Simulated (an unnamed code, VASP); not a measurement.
**Cross-check of GaFe3 between VASP and the unnamed code**

Aim: how closely do two programs agree when they are given the same cell, functional and k mesh?

Calculated with the unnamed code; plane waves, with VASP 6.6.1 beside it; relaxation of cell and atoms at PBEsol and single point at PBEsol.

### Step 1. Set-up

The structure is cubic, space group Pm-3m (No. 221). The conventional cell has a = 3.600 Å, b = 3.600 Å, c = 3.600 Å, α = 90.00°, β = 90.00°, γ = 90.00°. Nearest to Ga lie 12 Fe at 2.55 Å. Nearest to Fe lie 4 Ga at 2.55 Å and 8 Fe at 2.55 Å. Farther neighbours are not listed.

Coordinates:

```cif
data_structure
_symmetry_space_group_name_H-M 'Pm-3m'
_symmetry_Int_Tables_number 221
_cell_length_a 3.6001
_cell_length_b 3.6001
_cell_length_c 3.6001
_cell_angle_alpha 90.000
_cell_angle_beta 90.000
_cell_angle_gamma 90.000
_cell_volume 46.66
loop_
_atom_site_label
_atom_site_type_symbol
_atom_site_symmetry_multiplicity
_atom_site_Wyckoff_symbol
_atom_site_fract_x
_atom_site_fract_y
_atom_site_fract_z
_atom_site_occupancy
Ga1 Ga 1 a 0.00000 0.00000 0.00000 1
Fe1 Fe 3 c 0.50000 0.50000 0.00000 1
```

### Step 2. VASP: relaxation of cell and atoms, PBEsol

The relaxed volume is the usual yardstick between codes: its relative difference is about their pressure difference at one cell divided by the bulk modulus.

Lines of VASP's logs that name or quote its potential files are left out.

INCAR reads:

```
SYSTEM = GaFe3
PREC = Accurate
ENCUT = 350
EDIFF = 1E-06
NELM = 120
ISMEAR = 1
SIGMA = 0.15
LREAL = .FALSE.
ALGO = Normal
GGA = PS
NBANDS = 21
ISPIN = 2
MAGMOM = 0 3 3 3
LMAXMIX = 4
LORBIT = 11
LWAVE = .FALSE.
LCHARG = .FALSE.
KPAR = 3
IBRION = 2
NSW = 30
ISIF = 3
EDIFFG = -0.02
POTIM = 0.4
```

POSCAR reads:

```
GaFe3
1.0
    3.6001366522      0.0000000000      0.0000000000
    0.0000000000      3.6001366522      0.0000000000
    0.0000000000      0.0000000000      3.6001366522
Ga Fe
1 3
Direct
    0.0000000000      0.0000000000      0.0000000000
    0.5000000000      0.5000000000      0.0000000000
    0.5000000000      0.0000000000      0.5000000000
    0.0000000000      0.5000000000      0.5000000000
```

KPOINTS reads:

```
Automatic mesh
0
Gamma
7 7 7
0 0 0
```

The projector-augmented-wave data sets are Ga and Fe (PBE family, release 64).

Launch:

```bash
$ mpirun -np 3 vasp_std
```

Numbers of over 12 decimals in the logs are rounded to 6 here.

What it wrote:

```text
[banner, memory and clock lines left out]
running    3 mpi-ranks, on    1 nodes
 distrk:  each k-point on    1 cores,    3 groups
 distr:  one band on    1 cores,    1 groups

 POSCAR found type information on POSCAR GaFe
 POSCAR found :  2 types and       4 ions
|                                                                             |
|               ----> ADVICE to this user running VASP <----                  |
|                                                                             |
|     You enforced a specific xc type in the INCAR file but a different       |
|     [... a line on the potential file left out ...]
|     I HOPE YOU KNOW WHAT YOU ARE DOING!                                     |
|                                                                             |

 LDA part: xc-table for (Slater+PW92), standard interpolation
 POSCAR, INCAR and KPOINTS ok, starting setup
 FFT: planning ... GRIDC
 FFT: planning ... GRID_SOFT
 FFT: planning ... GRID
 WAVECAR not read
 entering main loop
       N       E                     dE             d eps       ncg     rms          rms(c)
DAV:   1     0.144570948690E+03    0.14457E+03   -0.96049E+03  1680   0.120E+03
DAV:   2    -0.272430728460E+02   -0.17181E+03   -0.16226E+03  1680   0.285E+02
DAV:   3    -0.344173927135E+02   -0.71743E+01   -0.66378E+01  1856   0.770E+01
DAV:   4    -0.345390377294E+02   -0.12165E+00   -0.12093E+00  1913   0.962E+00
DAV:   5    -0.345414691729E+02   -0.24314E-02   -0.24303E-02  1939   0.991E-01    0.213E+01
DAV:   6    -0.322698050696E+02    0.22717E+01   -0.43877E+01  1988   0.992E+01    0.154E+01
DAV:   7    -0.307516270131E+02    0.15182E+01   -0.73116E+00  1921   0.433E+01    0.661E+00
DAV:   8    -0.307247663063E+02    0.26861E-01   -0.23579E-01  1783   0.350E+00    0.283E+00
DAV:   9    -0.306766241992E+02    0.48142E-01   -0.76850E-02  2112   0.339E+00    0.880E-01
DAV:  10    -0.306762640567E+02    0.36014E-03   -0.31171E-03  1726   0.652E-01    0.388E-01
DAV:  11    -0.306759506947E+02    0.31336E-03   -0.64627E-04  2180   0.282E-01    0.121E-01
DAV:  12    -0.306759125725E+02    0.38122E-04   -0.10315E-04  1857   0.106E-01    0.610E-02
DAV:  13    -0.306759093547E+02    0.32178E-05   -0.87985E-06  2152   0.299E-02    0.191E-02
DAV:  14    -0.306759096602E+02   -0.30551E-06   -0.15367E-06  1157   0.165E-02
   1 F= -.30675910E+02 E0= -.30676833E+02  d E =-.306759E+02  mag=     6.8969
 curvature:   0.00 expect dE= 0.000E+00 dE for cont linesearch  0.000E+00
 trial: gam= 0.00000 g(F)=  0.000E+00 g(S)=  0.327E-04 ort = 0.000E+00 (trialstep = 0.100E+01)
 search vector abs. value=  0.327E-04
 reached required accuracy - stopping structural energy minimisation
```

Parts of OUTCAR (step 2):

```text
ion  position               nearest neighbor table
   1  0.000  0.000  0.000-   2 2.55   3 2.55   4 2.55   3 2.55   4 2.55   2 2.55   4 2.55   4 2.55
                             2 2.55   3 2.55   3 2.55   2 2.55
   2  0.500  0.500  0.000-   1 2.55   3 2.55   4 2.55   3 2.55   4 2.55   1 2.55   3 2.55   3 2.55
                             1 2.55   4 2.55   4 2.55   1 2.55
   3  0.500  0.000  0.500-   1 2.55   2 2.55   4 2.55   1 2.55   2 2.55   2 2.55   4 2.55   2 2.55
                             1 2.55   4 2.55   1 2.55   4 2.55
   4  0.000  0.500  0.500-   1 2.55   2 2.55   3 2.55   1 2.55   2 2.55   1 2.55   3 2.55   1 2.55
                             2 2.55   3 2.55   2 2.55   3 2.55

  LATTYP: Found a simple cubic cell.
 ALAT       =     3.6001366522

 Subroutine GETGRP returns: Found 48 space group operations
 (whereof 48 operations were pure point group operations)

The static configuration has the point symmetry O_h .

 Found     20 irreducible k-points:

   k-points           NKPTS =     20   k-points in BZ     NKDIM =     20   number of bands    NBANDS=     21

   dimension x,y,z NGX =    24 NGY =   24 NGZ =   24
   dimension x,y,z NGXF=    48 NGYF=   48 NGZF=   48

   ENCUT  =  350.0 eV  25.72 Ry    5.07 a.u.   5.49  5.49  5.49*2*pi/ulx,y,z

   NELECT =      27.0000    total number of electrons

 k-points in reciprocal lattice and weights: Automatic mesh
   0.00000000  0.00000000  0.00000000       0.003
   0.14285714  0.00000000  0.00000000       0.017
   0.28571429  0.00000000  0.00000000       0.017
   0.42857143  0.00000000  0.00000000       0.017
   0.14285714  0.14285714  0.00000000       0.035
   0.28571429  0.14285714  0.00000000       0.070
   0.42857143  0.14285714  0.00000000       0.070
   0.28571429  0.28571429  0.00000000       0.035
   0.42857143  0.28571429  0.00000000       0.070
[...]
0.42857143  0.42857143  0.28571429       0.070
   0.42857143  0.42857143  0.42857143       0.023

 average (electrostatic) potential at core
       1 -10.8235       2 -43.3299       3 -43.3299       4 -43.3299

 E-fermi :   5.6512

 spin component 1
 k-point     1 :       0.0000    0.0000    0.0000
  band No.  band energies     occupation
    ...
      9       3.8437      1.00000
     10       3.8437      1.00000
     11       4.5780      1.00000
     12       4.5780      1.00000
     13       5.1830      1.00005
     14       5.6513      0.49930
     15       5.6513      0.49930
     16       5.6513      0.49930
     17       6.0943     -0.00012
     18       6.0943     -0.00012
    ...

 k-point     2 :       0.1429    0.0000    0.0000
  band No.  band energies     occupation
    ...
     12       4.5742      1.00000
     13       5.0743      1.00000
     14       5.0829      1.00000
     15       5.0829      1.00000
     16       5.2261      1.00023
     17       5.6517      0.49725
     18       7.0530     -0.00000
     19       7.0530     -0.00000
     20      11.9715      0.00000
     21      13.3931      0.00000

 k-point     3 :       0.2857    0.0000    0.0000
  band No.  band energies     occupation
    ...
     12       4.3228      1.00000
     13       4.5213      1.00000
     14       4.5430      1.00000
     15       4.5430      1.00000
     16       4.8059      1.00000
     17       5.6524      0.49298
     18       8.5494     -0.00000
     19       8.5494     -0.00000
     20      12.2003      0.00000
     21      13.3369      0.00000

 k-point     4 :       0.4286    0.0000    0.0000
  band No.  band energies     occupation
    ...
     12       3.9156      1.00000
     13       4.1518      1.00000
     14       4.1518      1.00000
     15       4.2507      1.00000
     16       4.6825      1.00000
     17       5.6530      0.49004
     18      10.2392      0.00000
     19      10.2392      0.00000
     20      12.2883      0.00000
     21      12.6373      0.00000

 k-point     5 :       0.1429    0.1429    0.0000
  band No.  band energies     occupation
    ...
     12       4.4643      1.00000
     13       4.5062      1.00000
     14       4.9087      1.00000
     15       4.9800      1.00000
     16       5.5171      1.01036
     17       5.7130      0.18197
     18       6.5790     -0.00000
     19       7.6655     -0.00000
     20      12.4790      0.00000
     21      14.2120      0.00000

 k-point     6 :       0.2857    0.1429    0.0000
  band No.  band energies     occupation
    ...
     13       4.4559      1.00000
     14       4.4685      1.00000
     15       4.6803      1.00000
     16       5.0285      1.00000
     17       5.4519      1.03402
     18       7.4723     -0.00000
     19       8.9872      0.00000
     20      12.3491      0.00000
     21      12.7151      0.00000

  Total        0.0336229      0.0336229      0.0336229      0.0000000     -0.0000000      0.0000000
  in kB        1.1544864      1.1544864      1.1544864      0.0000000     -0.0000000      0.0000000
  external PRESSURE =       1.1544864 kB  Pullay stress =       0.0000000 kB

  energy-cutoff  :      350.00
  volume of cell :       46.66
      direct lattice vectors                 reciprocal lattice vectors
     3.600136652  0.000000000  0.000000000     0.277767234  0.000000000  0.000000000
     0.000000000  3.600136652  0.000000000     0.000000000  0.277767234  0.000000000
     0.000000000  0.000000000  3.600136652     0.000000000  0.000000000  0.277767234

 POSITION                                       TOTAL-FORCE (eV/Angst)
 -----------------------------------------------------------------------------------
      0.00000      0.00000      0.00000         0.000000      0.000000      0.000000
      1.80007      1.80007      0.00000         0.000000      0.000000      0.000000
      1.80007      0.00000      1.80007         0.000000      0.000000      0.000000
      0.00000      1.80007      1.80007         0.000000      0.000000      0.000000
 -----------------------------------------------------------------------------------
    total drift:                                0.000000     -0.000000     -0.000000

  FREE ENERGIE OF THE ION-ELECTRON SYSTEM (eV)
  ---------------------------------------------------
  free  energy   TOTEN  =       -30.6759096602 eV

  energy  without entropy=      -30.6786810729  energy(sigma->0) =      -30.67683346

 reached required accuracy - stopping structural energy minimisation

 total charge
# of ion       s       p       d       tot
------------------------------------------
    1        1.138   1.483   0.213   2.835
    2        0.463   0.535   6.273   7.271
    3        0.463   0.535   6.273   7.271
    4        0.463   0.535   6.273   7.271
--------------------------------------------------
tot          2.528   3.088  19.032  24.648

 magnetization (x)
# of ion       s       p       d       tot
------------------------------------------
    1       -0.020  -0.183   0.023  -0.179
    2        0.001  -0.008   2.330   2.323
    3        0.001  -0.008   2.330   2.323
    4        0.001  -0.008   2.330   2.323
--------------------------------------------------
tot         -0.018  -0.206   7.014   6.790

[... 6 further parts left out ...]
```

CONTCAR:

```
GaFe3
   1.00000000000000
     3.6001366521999998    0.0000000000000000    0.0000000000000000
     0.0000000000000000    3.6001366521999998    0.0000000000000000
     0.0000000000000000    0.0000000000000000    3.6001366521999998
  Ga              Fe
     1     3
Direct
     0.0000000000000000    0.0000000000000000    0.0000000000000000
     0.5000000000000000    0.5000000000000000    0.0000000000000000
     0.5000000000000000    0.0000000000000000    0.5000000000000000
     0.0000000000000000    0.5000000000000000    0.5000000000000000
```

The data set Ga keeps the semicore shell frozen, which is cheaper and a little less accurate.

(Part 1 of 3 ends here.)

[Lines on the potential files, build, host, timing and source positions are cut from VASP's logs without a mark.]

[Logs are printed without paths, hosts, clocks, repeated set-up lines and the standing remarks that a program may print on its own settings, such as how far it seeks lower states.]

[Hosts, paths, dates, database ids (printed as entryN), source tags and the programs' standing remarks are cut or masked in the printed files.]
